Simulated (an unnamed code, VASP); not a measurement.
**Hf8GaSi7O32: VASP beside the unnamed code**

Wanted: the spread between two codes on one cell, functional and k mesh. Of the first pair: The structure shown is the start of the unnamed-code relaxation below; VASP solves that cell, so the two are compared at the walk's first step.

Method: plane waves, with VASP 6.6.1 beside it; PBE0, in the unnamed code.

## Step 1: The starting structure

The cell holds 48 atoms: 8 Hf, 7 Si, 1 Ga and 32 O. Its edges and angles: a = 8.964 Å, b = 8.964 Å, c = 9.400 Å, α = 58.4°, β = 58.4°, γ = 63.2°. It derives from HfSiO4 (HfSiO4 (I4_1/amd)). Nearest the centre at fractional (0.752, 0.567, 0.433): O32 at 0.04 Å, Ga16 at 1.65 Å, Hf8 at 2.16 Å, Hf3 at 2.29 Å, O19 at 2.43 Å, O43 at 2.50 Å, O36 at 2.75 Å, O47 at 2.82 Å. The cell carries charge −1.

## Step 2: unnamed code: relaxation, PBE0

The unnamed code runs on its PAW soft_1 files.

The two programs are compared at the cell with which this relaxation starts, whose forces are those of its first step.

The input, input.yaml:

```yaml
crystal:
  lattice:
    - [0.0, 6.64652792, 6.01473496]
    - [6.64652792, 0.0, 6.01473496]
    - [6.64652792, 6.64652792, 0.0]
  atoms:
    - { symbol: Hf, position: [0.0, 0.0, 0.0] }
    - { symbol: Hf, position: [0.25, 0.25, 0.25] }
    - { symbol: Hf, position: [0.5, 0.5, 0.5] }
    - { symbol: Hf, position: [0.75, 0.75, 0.75] }
    - { symbol: Hf, position: [0.125, 0.625, 0.875] }
    - { symbol: Hf, position: [0.375, 0.875, 0.125] }
    - { symbol: Hf, position: [0.625, 0.125, 0.375] }
    - { symbol: Hf, position: [0.875, 0.375, 0.625] }
    - { symbol: Si, position: [0.125, 0.625, 0.375] }
    - { symbol: Si, position: [0.375, 0.875, 0.625] }
    - { symbol: Si, position: [0.625, 0.125, 0.875] }
    - { symbol: Si, position: [0.875, 0.375, 0.125] }
    - { symbol: Si, position: [0.0, 0.0, 0.5] }
    - { symbol: Si, position: [0.25, 0.25, 0.75] }
    - { symbol: Si, position: [0.5, 0.5, 0.0] }
    - { symbol: Si, position: [0.75, 0.75, 0.25] }
    - { symbol: O, position: [0.067365, 0.251545, 0.748455] }
    - { symbol: O, position: [0.317365, 0.501545, 0.998455] }
    - { symbol: O, position: [0.567365, 0.751545, 0.248455] }
    - { symbol: O, position: [0.817365, 0.001545, 0.498455] }
    - { symbol: O, position: [0.192365, 0.876545, 0.807635] }
    - { symbol: O, position: [0.442365, 0.126545, 0.057635] }
    - { symbol: O, position: [0.692365, 0.376545, 0.307635] }
    - { symbol: O, position: [0.942365, 0.626545, 0.557635] }
    - { symbol: O, position: [0.126545, 0.442365, 0.373455] }
    - { symbol: O, position: [0.376545, 0.692365, 0.623455] }
    - { symbol: O, position: [0.626545, 0.942365, 0.873455] }
    - { symbol: O, position: [0.876545, 0.192365, 0.123455] }
    - { symbol: O, position: [0.001545, 0.817365, 0.682635] }
    - { symbol: O, position: [0.251545, 0.067365, 0.932635] }
    - { symbol: O, position: [0.501545, 0.317365, 0.182635] }
    - { symbol: O, position: [0.751545, 0.567365, 0.432635] }
    - { symbol: O, position: [0.182635, 0.998455, 0.317365] }
    - { symbol: O, position: [0.432635, 0.248455, 0.567365] }
    - { symbol: O, position: [0.682635, 0.498455, 0.817365] }
    - { symbol: O, position: [0.932635, 0.748455, 0.067365] }
    - { symbol: O, position: [0.057635, 0.373455, 0.126545] }
    - { symbol: O, position: [0.307635, 0.623455, 0.376545] }
    - { symbol: O, position: [0.557635, 0.873455, 0.626545] }
    - { symbol: O, position: [0.807635, 0.123455, 0.876545] }
    - { symbol: O, position: [0.123455, 0.807635, 0.192365] }
    - { symbol: O, position: [0.373455, 0.057635, 0.442365] }
    - { symbol: O, position: [0.623455, 0.307635, 0.692365] }
    - { symbol: O, position: [0.873455, 0.557635, 0.942365] }
    - { symbol: O, position: [0.248455, 0.432635, 0.751545] }
    - { symbol: O, position: [0.498455, 0.682635, 0.001545] }
    - { symbol: O, position: [0.748455, 0.932635, 0.251545] }
    - { symbol: O, position: [0.998455, 0.182635, 0.501545] }
  supercell: [1, 1, 1]
  defects: [{ substitution: { at: 15, symbol: Ga } }]
total_charge: -1
basis:
  ecutwfc: 420
  xc_grid: 2
hamiltonian:
  xc: pbe0
  pseudopotentials: { kind: paw, paw: { folder: soft_1 } }
kpoints:
  mp_grid: { grid: [1, 1, 1] }
scf:
  occupations: { method: fixed }
  max_iter: 80
output:
  forces: true
  charged_corrections:
    epsilon: [3.93, 3.93, 4.18]
    static_epsilon: [13.15, 13.15, 12.87]
    defect_position: [0.751546, 0.567365, 0.432635]
relax:
  f_tol: 0.03
  max_steps: 45
  random_displacement: { amplitude: 0.04, seed: 5980 }
checkpoint:
  write: "../qm1.hrelax.run"
  compress: false
  write_wavefunctions: true
  write_every: 100000
```

Command:

```bash
$ dft run input.yaml --threads 8 --pin off --max-ram 17899MiB --backend cpu --events-out ev --progress --plain --runs-dir out
```

Numbers of over 12 decimals in the logs are rounded to 6 here.

Log:

```text
Engine: dft, aarch64-unknown-linux-gnu
Pseudopotentials: kind: paw
Pseudopotential: Hf, paw, valence charge 26, recommended cutoff 420 eV (normal), soft_1/Hf.paw
Pseudopotential: Si, paw, valence charge 4, recommended cutoff 420 eV (normal), soft_1/Si.paw
Pseudopotential: Ga, paw, valence charge 13, recommended cutoff 420 eV (normal), soft_1/Ga.paw
Pseudopotential: O, paw, valence charge 6, recommended cutoff 420 eV (normal), soft_1/O.paw
Functional definition: PBE0
  parameter a = 0.25
  parameter kappa = 0.804
  parameter beta = 0.066725
  exchange = (1 - a)*pbe_x(kappa = kappa, mu = beta*pi^2/3) + a*exact_x
  correlation = pbe_c(beta = beta)
davidson cushion auto → on  (no smearing: the cushion is to keep the highest requested band from converging to the state above it; pin scf.eigensolver.cushion to override)
Crystal: 48 atoms, lattice volume = 531.418 Å³
Basis set: ecut = 420 eV, 10349 PW (Γ), exchange–correlation on 120×120×128 points (8 copies of the dense FFT grid, shifted against one another)
Bands: 269, of which v1, the nominal top of the filled ones, is band 221 counted from 1 (220 counted from 0)
Symmetry: 1 space group operations
k-points: 1
Non-local potential: Hf, projectors of the file, l = 0: 3, l = 1: 2, l = 2: 2, l = 3: 3
Non-local potential: Si, projectors of the file, l = 0: 2, l = 1: 2, l = 2: 1
Non-local potential: Ga, projectors of the file, l = 0: 2, l = 1: 2, l = 2: 3, l = 3: 1
Non-local potential: O, projectors of the file, l = 0: 2, l = 1: 2, l = 2: 1
PAW form: soft (Blöchl's): semilocal exchange-correlation on the pseudo side does not see the compensation charge
PAW frozen core: Hf, regenerated for the run's functional, and the local potential with it (the file was generated under x = pbe(κ = 0.804, μ = 0.219515), c = pbe(β = 0.066725))
PAW frozen core: Si, regenerated for the run's functional, and the local potential with it (the file was generated under x = pbe(κ = 0.804, μ = 0.219515), c = pbe(β = 0.066725))
PAW frozen core: Ga, regenerated for the run's functional, and the local potential with it (the file was generated under x = pbe(κ = 0.804, μ = 0.219515), c = pbe(β = 0.066725))
PAW frozen core: O, regenerated for the run's functional, and the local potential with it (the file was generated under x = pbe(κ = 0.804, μ = 0.219515), c = pbe(β = 0.066725))
PAW one-centre angular grid: Hf, 590 points (default); XC on 64 Gauss nodes
PAW one-centre angular grid: Si, 110 points (default); XC on 64 Gauss nodes
PAW one-centre angular grid: Ga, 590 points (default); XC on 64 Gauss nodes
PAW one-centre angular grid: O, 110 points (default); XC on 64 Gauss nodes
Initial density: superposition of atomic densities (chi_scale 0.1, normalization cell, long waves kept (reshape's long-wave potential 0.10 eV rms))
Initial wavefunctions: pseudopotential atomic-orbital guess
Functional: x = pbe(κ = 0.804, μ = 0.219515), c = pbe(β = 0.066725), warm-up for x = 0.75 pbe(κ = 0.804, μ = 0.219515) + 0.25 exact, c = pbe(β = 0.066725)
SCF iter   1: F=—  HF=-152245.498695 eV  |F-HF|=—  |Δ(HF+E_count)|=         —  Δρ=9.91e-2  dr2=7.67e1  ethr=1.00e-1  ⟨swp⟩=4.0  Hψ=821  notcnv=0
preconditioner: auto → none  [insulator: Δε(μ)=3.453 eV  Ē_g=15.799 eV  n_scr=160 (ndim 8)  ℏωp=31.3 eV  f_vac=0.000]
SCF iter   2: F=—  HF=-152226.506926 eV  |F-HF|=—  |Δ(HF+E_count)|=    1.90e1  Δρ=4.31e-2  dr2=1.39e1  ethr=1.73e-2  ⟨swp⟩=4.0  Hψ=791  notcnv=0
iter 3 solved again at ethr=3.08e-4 eV; its pass at ethr=3.15e-3 eV (dr2=1.36e0 eV) is discarded
SCF iter   3: F=—  HF=-152222.625915 eV  |F-HF|=—  |Δ(HF+E_count)|=    3.88e0  Δρ=2.38e-2  dr2=1.37e0  ethr=3.08e-4  ⟨swp⟩=2.0  Hψ=1366  notcnv=0
SCF iter   4: F=—  HF=-152222.817728 eV  |F-HF|=—  |Δ(HF+E_count)|=   1.92e-1  Δρ=1.06e-2  dr2=4.60e-1  ethr=3.08e-4  ⟨swp⟩=3.0  Hψ=691  notcnv=0
SCF iter   5: F=—  HF=-152222.857636 eV  |F-HF|=—  |Δ(HF+E_count)|=   3.99e-2  Δρ=5.08e-3  dr2=1.17e-1  ethr=1.04e-4  ⟨swp⟩=4.0  Hψ=682  notcnv=0
SCF iter   6: F=—  HF=-152222.865141 eV  |F-HF|=—  |Δ(HF+E_count)|=   7.51e-3  Δρ=2.65e-3  dr2=2.36e-2  ethr=2.64e-5  ⟨swp⟩=4.0  Hψ=673  notcnv=0
SCF iter   7: F=—  HF=-152222.862366 eV  |F-HF|=—  |Δ(HF+E_count)|=   2.78e-3  Δρ=5.16e-4  dr2=9.54e-4  ethr=5.34e-6  ⟨swp⟩=3.0  Hψ=645  notcnv=0
SCF iter   8: F=—  HF=-152222.861649 eV  |F-HF|=—  |Δ(HF+E_count)|=   7.17e-4  Δρ=2.24e-4  dr2=2.02e-4  ethr=2.16e-7  ⟨swp⟩=4.0  Hψ=827  notcnv=0
SCF iter   9: F=—  HF=-152222.861620 eV  |F-HF|=—  |Δ(HF+E_count)|=   2.93e-5  Δρ=6.70e-5  dr2=2.23e-5  ethr=4.57e-8  ⟨swp⟩=3.0  Hψ=716  notcnv=0
SCF iter  10: F=—  HF=-152222.861614 eV  |F-HF|=—  |Δ(HF+E_count)|=   5.53e-6  Δρ=2.49e-5  dr2=1.35e-6  ethr=5.04e-9  ⟨swp⟩=3.0  Hψ=665  notcnv=0
[...]
atom  20  O      0.00160527    -0.00097138     0.00096769
  atom  21  O     -0.00007494     0.00086370     0.00351799
  atom  22  O     -0.00183478    -0.00230013    -0.00326584
  atom  23  O      0.00700566    -0.00032171    -0.00140076
  atom  24  O     -0.00003829     0.00159691    -0.00304923
  atom  25  O     -0.00010452     0.00155024    -0.00395649
  atom  26  O     -0.00736609    -0.00094003     0.00287458
  atom  27  O     -0.00224214    -0.00056115    -0.00371761
  atom  28  O      0.00127127    -0.00070410     0.00458827
  atom  29  O     -0.00016219     0.00306367    -0.00112145
  atom  30  O      0.00061910    -0.00967092    -0.00426690
  atom  31  O      0.00147462     0.00455936     0.00153949
  atom  32  O     -0.00033357     0.01695101     0.00054970
  atom  33  O     -0.00421120    -0.00108676    -0.00062657
  atom  34  O      0.00732821    -0.00006120     0.00415220
  atom  35  O     -0.00417584     0.00074112    -0.00249297
  atom  36  O     -0.01521433    -0.00014352    -0.00105708
  atom  37  O      0.00004440     0.00190512     0.00315752
  atom  38  O      0.00149046     0.00071896    -0.00107958
  atom  39  O      0.00231177     0.00177463     0.00085997
  atom  40  O      0.00311299     0.00516863     0.00102525
  atom  41  O      0.00076996    -0.00600985     0.00046590
  atom  42  O      0.00234277     0.00155599     0.00206511
  atom  43  O     -0.00019683     0.00155382    -0.00154037
  atom  44  O     -0.00152666    -0.00056442     0.00182089
  atom  45  O     -0.00962533     0.00057565     0.00359325
  atom  46  O      0.00229506     0.00081643    -0.00301889
  atom  47  O      0.01440646    -0.00034384     0.00081400
  atom  48  O      0.00360976     0.00039772    -0.00253509
  max |Σ_I F_I| component: 1.38e-6 eV/Å
--- Charged-cell corrections in eV (Makov–Payne, q = -1.000 e, ε = [13.150, 13.150, 12.870]) ---
  F (periodic)     = -152216.271927  (uncorrected; the corrections below are reported, never added to it)
  E_corr1          = +0.196628  (monopole, q²α_M/2ε̄L, of the cell on which ε is isotropic)
  F Makov-Payne    = -152216.075299  (F + E_corr1; no measured alignment; for a localised charge, not one spread in a band: unchecked)
  no potential alignment in this run, which stands beside a crystal: run the host's input off dft write-host-input, and read the two finished runs by dft place-levels (neither reads a slab, a wire or a sheet, whose cell leaves a vacuum)
--- Band table (eV) ---
  k-point 0: bands = [... 217 lower, 7.1146, 7.2383, 7.2386, 7.4515, 15.2798, 15.4490, 15.5015, 15.5019, ... 19 higher]
  guard bands above this table: 25 of the run's 269 bands. The solve was not asked for them (output.publish_guard_bands: true or output.eigenvalues: true publishes all)
--- Relaxed structure (5 steps of the walk, 5 accepted, 0 SCFs on fresh bases) ---
  F+E_penalty+E_count = -152216.27192688 eV   max|allowed force component| = 2.786e-2 eV/Å
  atoms:
    - { symbol: Hf, position: [0.0017095, 0.00215442, -0.00168937] }
    - { symbol: Hf, position: [0.249729, 0.250256, 0.250234] }
    - { symbol: Hf, position: [0.497810, 0.498256, 0.502239] }
    - { symbol: Hf, position: [0.749716, 0.750262, 0.750235] }
    - { symbol: Hf, position: [0.127721, 0.631425, 0.872232] }
    - { symbol: Hf, position: [0.371796, 0.869015, 0.131438] }
    - { symbol: Hf, position: [0.630892, 0.128247, 0.369083] }
    - { symbol: Hf, position: [0.868602, 0.372229, 0.628248] }
    - { symbol: Si, position: [0.119360, 0.624198, 0.376282] }
    - { symbol: Si, position: [0.380137, 0.876277, 0.619827] }
    - { symbol: Si, position: [0.623708, 0.119811, 0.880691] }
    - { symbol: Si, position: [0.875760, 0.380641, 0.124209] }
    - { symbol: Si, position: [-0.000250551, 0.000243182, 0.500227] }
    - { symbol: Si, position: [0.249750, 0.250206, 0.750282] }
    - { symbol: Si, position: [0.499747, 0.500241, 0.00022552] }
    - { symbol: Ga, position: [0.749762, 0.750234, 0.250279] }
    - { symbol: O, position: [0.068452, 0.253221, 0.747246] }
    - { symbol: O, position: [0.320940, 0.499446, 0.996809] }
    - { symbol: O, position: [0.547907, 0.741581, 0.258911] }
    - { symbol: O, position: [0.816738, 0.00364632, 0.501008] }
    - { symbol: O, position: [0.200764, 0.882619, 0.799197] }
    - { symbol: O, position: [0.443785, 0.121533, 0.062916] }
    - { symbol: O, position: [0.693464, 0.376468, 0.306541] }
    - { symbol: O, position: [0.937154, 0.628175, 0.556245] }
    - { symbol: O, position: [0.121066, 0.444249, 0.372304] }
    - { symbol: O, position: [0.375950, 0.693931, 0.624051] }
    - { symbol: O, position: [0.627660, 0.937629, 0.878943] }
    - { symbol: O, position: [0.882091, 0.201263, 0.117881] }
    - { symbol: O, position: [0.00314539, 0.817254, 0.679054] }
    - { symbol: O, position: [0.252815, 0.068910, 0.931572] }
    - { symbol: O, position: [0.498949, 0.321434, 0.183241] }
    - { symbol: O, position: [0.741095, 0.548358, 0.452158] }
    - { symbol: O, position: [0.178578, 1.001001, 0.317241] }
    - { symbol: O, position: [0.431046, 0.247176, 0.568978] }
    - { symbol: O, position: [0.682772, 0.496847, 0.821413] }
    - { symbol: O, position: [0.951640, 0.758847, 0.048406] }
    - { symbol: O, position: [0.055746, 0.378903, 0.128147] }
    - { symbol: O, position: [0.298764, 0.617815, 0.382592] }
    - { symbol: O, position: [0.562365, 0.872316, 0.621511] }
    - { symbol: O, position: [0.806089, 0.123930, 0.876449] }
    - { symbol: O, position: [0.123535, 0.806502, 0.193961] }
    - { symbol: O, position: [0.378412, 0.056233, 0.437609] }
    - { symbol: O, position: [0.617341, 0.299196, 0.701330] }
    - { symbol: O, position: [0.871776, 0.562874, 0.944257] }
    - { symbol: O, position: [0.246675, 0.431541, 0.753291] }
    - { symbol: O, position: [0.496336, 0.683282, -0.00059788] }
    - { symbol: O, position: [0.758381, 0.952108, 0.241629] }
    - { symbol: O, position: [1.000537, 0.179083, 0.503604] }
```

It took 2.2 min on 8 threads of Arm Neoverse V2, shared host; peak memory 1.4 GiB.

Reading the cycles: dr2 is the Hartree energy of the density residual (eV), the measure of convergence; HF is the Harris–Foulkes estimate of the energy, which meets the free energy F at convergence.

[end of part 1 of 2]

[Lines on the potential files, build, host, timing and source positions are cut from VASP's logs without a mark.]

[Logs are printed without paths, hosts, clocks, repeated set-up lines and the standing remarks that a program may print on its own settings, such as how far it seeks lower states.]

[Hosts, paths, dates, database ids (printed as entryN), source tags and the programs' standing remarks are cut or masked in the printed files.]

[VASP runs that did not converge can be left out without a line of their own.]
